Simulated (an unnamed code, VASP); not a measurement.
# PbSe (Clausthalite) in two plane-wave programs

Wanted: the spread between two codes on one cell, functional and k mesh. The cell is taken from a series of runs on this material, whose earlier steps may have relaxed, scaled, displaced or heated it; both programs get it as it stands.

Method: plane waves, with VASP 6.6.1 beside it; PBE, in the unnamed code.

In doubt: the program warns that the response may not be converged on this k-mesh (step 5), which bears on the force constants and all frequencies.

## 1. Set-up

Symmetry: Fm-3m, No. 225, cubic system. Conventional cell: a = 6.213 Å, b = 6.213 Å, c = 6.213 Å, α = 90.00°, β = 90.00°, γ = 90.00°. Pb has 6 Se at 3.11 Å nearest. Nearest to Se lie 6 Pb at 3.11 Å. Farther neighbours and most contacts between anions are not listed.

## 2. The unnamed code: relaxation of cell and atoms, PBE

Unnamed-code runs on norm-conserving files, of PseudoDojo where its log says so.

The relaxed volume is the usual yardstick between codes: in a stiff, nearly cubic crystal its relative difference is about their pressure difference at one cell divided by the bulk modulus.

input.yaml

```yaml
crystal:
  lattice:
    - [0.0, 3.1066651466, 3.1066651466]
    - [3.1066651466, 0.0, 3.1066651466]
    - [3.1066651466, 3.1066651466, 0.0]
  atoms:
    - { symbol: Pb, position: [0.0, 0.0, 0.0] }
    - { symbol: Se, position: [0.5, 0.5, 0.5] }
kpoints:
  mp_grid: { grid: [10, 10, 10] }
hamiltonian:
  xc: pbe
  pseudopotentials: { kind: nc, accuracy: standard }
scf:
  occupations: { method: fixed }
output:
  forces: true
  stress: true
  eigenvalues: true
relax:
  adjacent_minimum: "off"
  f_tol: 0.001
  max_steps: 60
  cell: { stress_tol: 0.01 }
```

Started as:

```
$ dft run input.yaml --threads 8 --pin off --max-ram 15360MiB --backend cpu --events-out ev --progress --plain --runs-dir out
```

Numbers of over 12 decimals in the logs are rounded to 6 here.

Log:

```text
Engine: dft, aarch64-unknown-linux-gnu
Pseudopotentials: kind: nc
Pseudopotential: Pb, nc, valence charge 14, recommended cutoff 850 eV (normal), Pb.nc.paw (PseudoDojo's, or run here from an input of PseudoDojo's; its table is named by hamiltonian.pseudopotentials.accuracy)
Pseudopotential: Se, nc, valence charge 16, recommended cutoff 1170.089609 eV (normal), Se.nc.paw (PseudoDojo's, or run here from an input of PseudoDojo's; its table is named by hamiltonian.pseudopotentials.accuracy)
Functional definition: PBE
  parameter kappa = 0.804
  parameter beta = 0.066725
  exchange = pbe_x(kappa = kappa, mu = beta*pi^2/3)
  correlation = pbe_c(beta = beta)
Crystal: 2 atoms, lattice volume = 59.967 Å³
Basis set: ecut = 1170.089609 eV, 5577 PW (Γ), exchange–correlation on 100×100×100 points (8 copies of the dense FFT grid, shifted against one another)
Bands: 19, of which v1, the nominal top of the filled ones, is band 15 counted from 1 (14 counted from 0)
Symmetry: 48 space group operations
Space group: Fm-3m (ITA 225), of the structure as read, at distance tolerance 3.9e-5 Å
k-points: 47 of 1000
Non-local potential: Pb, projectors of the file, l = 0: 3, l = 1: 2, l = 2: 2, l = 3: 1
Non-local potential: Se, projectors of the file, l = 0: 2, l = 1: 2, l = 2: 2
Initial density: superposition of atomic densities (chi_scale 0.1, normalization cell, long waves kept (reshape's long-wave potential 0.00 eV rms))
Initial wavefunctions: pseudopotential atomic-orbital guess
Functional: x = pbe(κ = 0.804, μ = 0.219515), c = pbe(β = 0.066725)
SCF iter   1: F=—  HF=-5201.891118 eV  |F-HF|=—  |Δ(HF+E_count)|=         —  Δρ=2.12e-2  dr2=4.12e-1  ethr=3.10e-3  ⟨swp⟩=5.0  Hψ=3616  notcnv=0  defer=78
preconditioner: auto → none  [insulator: Δε(μ)=0.613 eV  Ē_g=15.101 eV  n_scr=14 (ndim 8)  ℏωp=21.4 eV  f_vac=0.001  ε∞_Penn≈3.0]
SCF iter   2: F=—  HF=-5201.807582 eV  |F-HF|=—  |Δ(HF+E_count)|=   8.35e-2  Δρ=9.35e-3  dr2=4.98e-2  ethr=1.37e-3  ⟨swp⟩=3.0  Hψ=1558  notcnv=0  defer=81
SCF iter   3: F=—  HF=-5201.799765 eV  |F-HF|=—  |Δ(HF+E_count)|=   7.82e-3  Δρ=3.88e-3  dr2=1.01e-2  ethr=1.66e-4  ⟨swp⟩=4.0  Hψ=1785  notcnv=0  defer=85
SCF iter   4: F=—  HF=-5201.800446 eV  |F-HF|=—  |Δ(HF+E_count)|=   6.82e-4  Δρ=1.19e-3  dr2=7.54e-4  ethr=3.35e-5  ⟨swp⟩=2.1  Hψ=1139  notcnv=0  defer=85
SCF iter   5: F=—  HF=-5201.800675 eV  |F-HF|=—  |Δ(HF+E_count)|=   2.28e-4  Δρ=1.64e-4  dr2=1.63e-5  ethr=2.51e-6  ⟨swp⟩=2.1  Hψ=1163  notcnv=0  defer=85
SCF iter   6: F=—  HF=-5201.800607 eV  |F-HF|=—  |Δ(HF+E_count)|=   6.74e-5  Δρ=2.60e-5  dr2=2.03e-7  ethr=5.42e-8  ⟨swp⟩=3.0  Hψ=1587  notcnv=0  defer=84
SCF iter   7: F=-5201.800608 eV  HF=-5201.800608 eV  |F-HF|=3.81e-9  |Δ(HF+E_count)|=   3.50e-7  Δρ=2.63e-6  dr2=1.87e-9  ethr=3.33e-10  ⟨swp⟩=8.7  Hψ=4726  notcnv=0
SCF 1 converged in 7 iterations: F = -5201.800608 eV  dr2 = 1.87e-9
relax step   1: F+E_penalty+E_count = -5201.80060754 eV  Δ(F+E_penalty+E_count) = +0.000e0 eV  max|allowed force component| = 6.751e-28 eV/Å  Δτ_max = 0.0000 Å  P = +0.016 GPa  Ω = 59.967 Å³  (7 SCF iters, dr2 threshold 1.00e-7 eV, accepted)
[...]
relax step   2: F+E_penalty+E_count = -5201.80060732 eV  Δ(F+E_penalty+E_count) = +2.236e-7 eV  max|allowed force component| = 1.488e-27 eV/Å  Δτ_max = 0.0000 Å  P = -0.006 GPa  Ω = 59.995 Å³  energy of the carried Pulay correction = -1.129e-6 eV  (5 SCF iters, dr2 threshold 6.52e-10 eV, accepted)
[...]
relax step   3: F+E_penalty+E_count = -5201.80060865 eV  Δ(F+E_penalty+E_count) = -1.336e-6 eV  max|allowed force component| = 3.371e-27 eV/Å  Δτ_max = 0.0000 Å  P = -0.006 GPa  Ω = 59.995 Å³  stress off target by 5.63e-3 GPa  SCF on the basis re-selected at this cell (its energy is not comparable with the rows above)  (5 SCF iters)
basis re-selected at this cell: Δ(F+E_penalty+E_count) = -1.336e-6 eV, ΔP = +0.000 GPa vs the last step (what re-selecting the basis moved, of the pressure what is left beyond the Pulay correction that the steps carried, after the strain that the cell walked since its last selection, with what the two solves' SCF thresholds leave and, on support functions, any second-order correction that the steps lacked; it is no m [...]
SCF converged after 5 iterations
Free energy (F): -5201.800609 eV
Harris-Foulkes:  -5201.800609 eV  (|F-HF|=1.82e-12)
Internal energy: -5201.800609 eV  (E = F + TS)
E sigma→0 (E₀):  -5201.800609 eV
Fermi energy:    8.724671 eV
--- Per-component energies (eV) ---
  E_band       = -428.929294
  E_kinetic    = 3073.160384
  E_local      = -3781.780732  (includes V_loc(G=0)·N_el)
  E_nonlocal   = -1723.946532
  E_hartree    = 1386.974784
  E_xc         = -1189.569000
  E_vxc        = -770.312001  (∫ρ·V_xc dr)
  E_ewald      = -2966.639513
  E_smearing   = -0.000000  (= −TS)
  E_closure    = 0.000000  (closes the sum)
  Σ components = -5201.800609   (vs F -5201.800609, Δ=0.00e0)
--- Forces (eV/Å), atoms counted from 1 ---
  atom   1  Pb    -0.00000000     0.00000000    -0.00000000
  atom   2  Se     0.00000000    -0.00000000    -0.00000000
  max |Σ_I F_I| component: 6.72e-27 eV/Å
--- Stress (GPa, compression-positive) ---
       -0.005631      -0.000000      -0.000000
       -0.000000      -0.005631       0.000000
       -0.000000       0.000000      -0.005631
  P = ⅓ Tr σ = -0.0056 GPa (-0.056 kbar)
--- Band table (eV; the first three rows and the last of 47) ---
  k-point 0: bands = [... 11 lower, 2.3773, 7.0827, 7.0827, 7.0827, 13.3615, 13.3615, 13.3615, 15.3847]
  k-point 1: bands = [... 11 lower, 2.1578, 7.1071, 7.1071, 7.2334, 12.6534, 12.9390, 12.9390, 15.2356]
  k-point 2: bands = [... 11 lower, 1.6128, 7.1797, 7.1797, 7.5866, 11.4803, 12.1104, 12.1104, 15.2116]
  k-point 46: bands = [... 11 lower, 0.9407, 4.6247, 5.1211, 7.7091, 11.1023, 13.3888, 13.9521, 15.6312]
--- Relaxed structure (2 steps of the walk, 2 accepted, 1 SCFs on fresh bases) ---
  F+E_penalty+E_count = -5201.80060865 eV   max|allowed force component| = 3.371e-27 eV/Å   (the final SCF, on the basis selected at the relaxed cell)
  cell:  # Å, volume = 59.9950 Å³
    - [0, 3.107146, 3.107146]
    - [3.107146, 0, 3.107146]
    - [3.107146, 3.107146, 0]
  atoms:
    - { symbol: Pb, position: [0, 0, 0] }
    - { symbol: Se, position: [0.500000, 0.500000, 0.500000] }
```

The job ended after 5.2 s (8 threads of Arm Neoverse V1, shared host; peak memory 0.71 GiB).

## 3. VASP: relaxation of cell and atoms, PBE

The same cell, functional and mesh now go to VASP, with its own data sets.

Lines of VASP's logs that name or quote its potential files are left out.

INCAR

```
SYSTEM = PbSe
PREC = Accurate
ENCUT = 500
EDIFF = 1E-07
NELM = 120
ISMEAR = 0
SIGMA = 0.01
LREAL = .FALSE.
ALGO = Normal
GGA = PE
NBANDS = 16
LORBIT = 11
LWAVE = .FALSE.
LCHARG = .FALSE.
ISIF = 3
IBRION = 2
NSW = 80
EDIFFG = -0.005
LASPH = .TRUE.
GGA_COMPAT = .FALSE.
NELMIN = 4
EFERMI = MIDGAP
KPAR = 2
```

POSCAR

```
PbSe
1.0
    0.0000000000      3.1066650000      3.1066650000
    3.1066650000      0.0000000000      3.1066650000
    3.1066650000      3.1066650000      0.0000000000
Pb Se
1 1
Direct
    0.0000000000      0.0000000000      0.0000000000
    0.5000000000      0.5000000000      0.5000000000
```

KPOINTS

```
Automatic mesh
0
Gamma
10 10 10
0 0 0
```

The projector-augmented-wave data sets are Pb_d and Se (PBE family, release 64).

Started as:

```
$ mpirun -np 2 vasp_std
```

Log:

```text
[banner, memory and clock lines left out]
running    2 mpi-ranks, on    1 nodes
 distrk:  each k-point on    1 cores,    2 groups
 distr:  one band on    1 cores,    1 groups

 POSCAR found type information on POSCAR PbSe
 POSCAR found :  2 types and       2 ions
 LDA part: xc-table for (Slater+PW92), standard interpolation
 POSCAR, INCAR and KPOINTS ok, starting setup
 FFT: planning ... GRIDC
 FFT: planning ... GRID_SOFT
 FFT: planning ... GRID
 WAVECAR not read
 entering main loop
       N       E                     dE             d eps       ncg     rms          rms(c)
DAV:   1     0.153707015723E+03    0.15371E+03   -0.93721E+03  1504   0.123E+03
DAV:   2     0.249739605298E+01   -0.15121E+03   -0.14623E+03  1632   0.316E+02
DAV:   3    -0.827907932134E+01   -0.10776E+02   -0.10735E+02  1888   0.891E+01
DAV:   4    -0.850903378490E+01   -0.22995E+00   -0.22990E+00  1856   0.157E+01
DAV:   5    -0.851870544986E+01   -0.96717E-02   -0.96715E-02  2184   0.293E+00    0.271E+00
DAV:   6    -0.819918765950E+01    0.31952E+00   -0.85294E-01  2256   0.626E+00    0.148E+00
DAV:   7    -0.819483153424E+01    0.43561E-02   -0.12502E-01  1856   0.174E+00    0.840E-01
DAV:   8    -0.819852531812E+01   -0.36938E-02   -0.14497E-02  1840   0.134E+00    0.185E-01
DAV:   9    -0.819800279107E+01    0.52253E-03   -0.28893E-03  2328   0.516E-01    0.602E-02
DAV:  10    -0.819809826378E+01   -0.95473E-04   -0.23115E-04  1792   0.984E-02    0.193E-02
DAV:  11    -0.819810564686E+01   -0.73831E-05   -0.50709E-05  2120   0.774E-02    0.781E-03
DAV:  12    -0.819810570689E+01   -0.60031E-07   -0.28158E-06  1848   0.115E-02    0.151E-03
DAV:  13    -0.819810576997E+01   -0.63078E-07   -0.20681E-07  1984   0.418E-03
   1 F= -.81981058E+01 E0= -.81981058E+01  d E =-.819811E+01
 curvature:   0.00 expect dE= 0.000E+00 dE for cont linesearch  0.000E+00
 trial: gam= 0.00000 g(F)=  0.913E-63 g(S)=  0.857E-04 ort = 0.000E+00 (trialstep = 0.100E+01)
 search vector abs. value=  0.857E-04
 bond charge predicted
       N       E                     dE             d eps       ncg     rms          rms(c)
DAV:   1    -0.819926516848E+01   -0.11595E-02   -0.34510E-02  1920   0.303E+00    0.179E-01
DAV:   2    -0.819830328816E+01    0.96188E-03   -0.18603E-03  1984   0.717E-01    0.664E-02
DAV:   3    -0.819813865127E+01    0.16464E-03   -0.69704E-04  1936   0.409E-01    0.126E-02
DAV:   4    -0.819813724781E+01    0.14035E-05   -0.16346E-05  1672   0.398E-02    0.486E-03
DAV:   5    -0.819813618046E+01    0.10674E-05   -0.25957E-06  2104   0.215E-02    0.227E-03
DAV:   6    -0.819813604141E+01    0.13905E-06   -0.25046E-07  1568   0.801E-03    0.314E-04
DAV:   7    -0.819813619531E+01   -0.15390E-06   -0.16123E-08   928   0.156E-03    0.171E-04
DAV:   8    -0.819813625810E+01   -0.62791E-07   -0.57385E-09   928   0.130E-03
   2 F= -.81981363E+01 E0= -.81981363E+01  d E =-.304881E-04
 trial-energy change:   -0.000030  1 .order   -0.000031   -0.000086    0.000023
 step:   0.7804(harm=  0.7885)  dis= 0.00000  next Energy=    -8.198139 (dE=-0.330E-04)
 reached required accuracy - stopping structural energy minimisation
```

Parts of OUTCAR (step 3):

```text
ion  position               nearest neighbor table
   1  0.000  0.000  0.000-   2 3.11   2 3.11   2 3.11   2 3.11   2 3.11   2 3.11
   2  0.500  0.500  0.500-   1 3.11   1 3.11   1 3.11   1 3.11   1 3.11   1 3.11

  LATTYP: Found a face centered cubic cell.
 ALAT       =     6.2133300000

 Subroutine GETGRP returns: Found 48 space group operations
 (whereof 48 operations were pure point group operations)

The static configuration has the point symmetry O_h .

 Found     47 irreducible k-points:

   k-points           NKPTS =     47   k-points in BZ     NKDIM =     47   number of bands    NBANDS=     16

   dimension x,y,z NGX =    32 NGY =   32 NGZ =   32
   dimension x,y,z NGXF=    64 NGYF=   64 NGZF=   64

   ENCUT  =  500.0 eV  36.75 Ry    6.06 a.u.   8.01  8.01  8.01*2*pi/ulx,y,z

   NELECT =      20.0000    total number of electrons

 k-points in reciprocal lattice and weights: Automatic mesh
   0.00000000  0.00000000  0.00000000       0.001
   0.10000000  0.00000000  0.00000000       0.008
   0.20000000  0.00000000  0.00000000       0.008
   0.30000000  0.00000000  0.00000000       0.008
   0.40000000  0.00000000  0.00000000       0.008
   0.50000000  0.00000000  0.00000000       0.004
   0.10000000  0.10000000  0.00000000       0.006
   0.20000000  0.10000000  0.00000000       0.024
   0.30000000  0.10000000  0.00000000       0.024
[...]
-0.30000000  0.40000000  0.20000000       0.024
  -0.30000000  0.50000000  0.20000000       0.012

 average (electrostatic) potential at core
       1 -92.8331       2 -53.2718

 E-fermi :   4.6829

 k-point     1 :       0.0000    0.0000    0.0000
  band No.  band energies     occupation
    ...
      6      -8.7072      2.00000
      7      -1.8799      2.00000
      8       2.8300      2.00000
      9       2.8300      2.00000
     10       2.8300      2.00000
     11       9.1024      0.00000
     12       9.1024      0.00000
     13       9.1024      0.00000
     14      11.1139      0.00000
     15      11.1139      0.00000
    ...

 k-point     2 :       0.1000    0.0000    0.0000
  band No.  band energies     occupation
    ...
      6      -8.6373      2.00000
      7      -2.0984      2.00000
      8       2.8542      2.00000
      9       2.8542      2.00000
     10       2.9798      2.00000
     11       8.3934      0.00000
     12       8.6798      0.00000
     13       8.6798      0.00000
     14      10.9669      0.00000
     15      11.3295      0.00000
    ...

 k-point     3 :       0.2000    0.0000    0.0000
  band No.  band energies     occupation
    ...
      6      -8.4391      2.00000
      7      -2.6412      2.00000
      8       2.9263      2.00000
      9       2.9263      2.00000
     10       3.3312      2.00000
     11       7.2206      0.00000
     12       7.8520      0.00000
     13       7.8520      0.00000
     14      10.9439      0.00000
     15      11.8882      0.00000
    ...

  Total       -0.0092266     -0.0092266     -0.0092266     -0.0000000     -0.0000000      0.0000000
  in kB       -0.2458997     -0.2458997     -0.2458997     -0.0000000     -0.0000000      0.0000000
  external PRESSURE =      -0.2458997 kB  Pullay stress =       0.0000000 kB

  energy-cutoff  :      500.00
  volume of cell :       60.12
      direct lattice vectors                 reciprocal lattice vectors
    -0.000000000  3.109243255  3.109243255    -0.160810834  0.160810834  0.160810834
     3.109243255  0.000000000  3.109243255     0.160810834 -0.160810834  0.160810834
     3.109243255  3.109243255  0.000000000     0.160810834  0.160810834 -0.160810834

 POSITION                                       TOTAL-FORCE (eV/Angst)
 -----------------------------------------------------------------------------------
      3.10924      6.21849      3.10924         0.000000     -0.000000      0.000000
      3.10924      3.10924      3.10924         0.000000      0.000000     -0.000000
 -----------------------------------------------------------------------------------
    total drift:                               -0.000000     -0.000000     -0.000000

  FREE ENERGIE OF THE ION-ELECTRON SYSTEM (eV)
  ---------------------------------------------------
  free  energy   TOTEN  =        -8.1981362581 eV

  energy  without entropy=       -8.1981362581  energy(sigma->0) =       -8.19813626

 reached required accuracy - stopping structural energy minimisation

 total charge
# of ion       s       p       d       tot
------------------------------------------
    1        1.477   0.511   9.837  11.825
    2        1.465   2.322   0.014   3.801
--------------------------------------------------
tot          2.943   2.832   9.852  15.627

[... 3 further parts left out ...]
```

CONTCAR:

```
PbSe
   1.00000000000000
    -0.0000000000000000    3.1092432554444036    3.1092432554444041
     3.1092432554444041    0.0000000000000000    3.1092432554444041
     3.1092432554444041    3.1092432554444036    0.0000000000000000
  Pb              Se
     1     1
Direct
     1.0000000000000000    0.0000000000000000    1.0000000000000000
     0.5000000000000000    0.5000000000000000    0.5000000000000000
```

## 4. Side by side

Known differences besides the potentials themselves: fixed occupations in the unnamed code, narrow Gaussian smearing in VASP; the data sets hold 30 valence electrons in the unnamed code (on norm-conserving files, of PseudoDojo where its log says so) and 20 in VASP; the cutoff is 1170.09 eV in the unnamed code and 500 eV in VASP; the unnamed code adds a Pulay correction to the stress that steers its cell, VASP none. Total energies have different zeros and are not compared.

Both answers:

```
                                         quantity  unnamed  VASP  difference
                                      volume (Å³)   59.99  60.12     -0.20 %
edge a after relaxation, in the typed setting (Å)   4.394  4.397     -0.07 %
```

## 5. The unnamed code: zone-centre phonons, PBE

Second derivatives magnify differences that forces hide, and they need a tight electronic threshold.

The cell is taken from a series of runs on this material, whose earlier steps may have relaxed, scaled, displaced or heated it; both programs get it as it stands.

input.yaml, the sections that differ from step 2:

```yaml
crystal:
  lattice:
    - [0.0, 3.1071459068, 3.1071459068]
    - [3.1071459068, 0.0, 3.1071459068]
    - [3.1071459068, 3.1071459068, 0.0]
  atoms:
    - { symbol: Pb, position: [0.0, 0.0, 0.0] }
    - { symbol: Se, position: [0.5, 0.5, 0.5] }
output:
  eigenvalues: true
phonons:
  method: dfpt
  dielectric: true
  rigid_motions: translations
# kpoints, hamiltonian, scf: as in step 2
# relax: removed
```

Started as:

```
$ dft run input.yaml --threads 8 --pin off --max-ram 15360MiB --backend cpu --events-out ev --progress --plain --runs-dir out
```

Log:

```text
[...]
Crystal: 2 atoms, lattice volume = 59.995 Å³
Basis set: ecut = 1170.089609 eV, 5577 PW (Γ), exchange–correlation on 100×100×100 points (8 copies of the dense FFT grid, shifted against one another)
Bands: 19, of which v1, the nominal top of the filled ones, is band 15 counted from 1 (14 counted from 0)
Symmetry: 48 space group operations
k-points: 102 of 1000 (irreducible under 8 space group operations, time reversal used)
[...]
optical modes at Γ + LO–TO along q̂ = [1.0000, 0.0000, 0.0000]:
      ω (cm⁻¹)  modes    IR ((D/Å)²/amu)
[...]
optical modes at Γ + LO–TO along q̂ = [0.0000, 1.0000, 0.0000]:
      ω (cm⁻¹)  modes    IR ((D/Å)²/amu)
         31.46      2            18.5416
        131.85      1             9.2708
  optical modes at Γ + LO–TO along q̂ = [0.0000, 0.0000, 1.0000]:
      ω (cm⁻¹)  modes    IR ((D/Å)²/amu)
         31.46      2            18.5416
        131.85      1             9.2708
[key lines of the parts left out:]
SCF converged after 8 iterations
Free energy (F): -5201.800609 eV
Fermi energy:    8.724669 eV
```

It took 57 s on 8 threads of Arm Neoverse V1, shared host; peak memory 2.3 GiB.

(Part 1 of 2 ends here.)

[Lines on the potential files, build, host, timing and source positions are cut from VASP's logs without a mark.]

[Logs are printed without paths, hosts, clocks, repeated set-up lines and the standing remarks that a program may print on its own settings, such as how far it seeks lower states.]

[Hosts, paths, dates, database ids (printed as entryN), source tags and the programs' standing remarks are cut or masked in the printed files.]

[VASP runs that did not converge can be left out without a line of their own.]
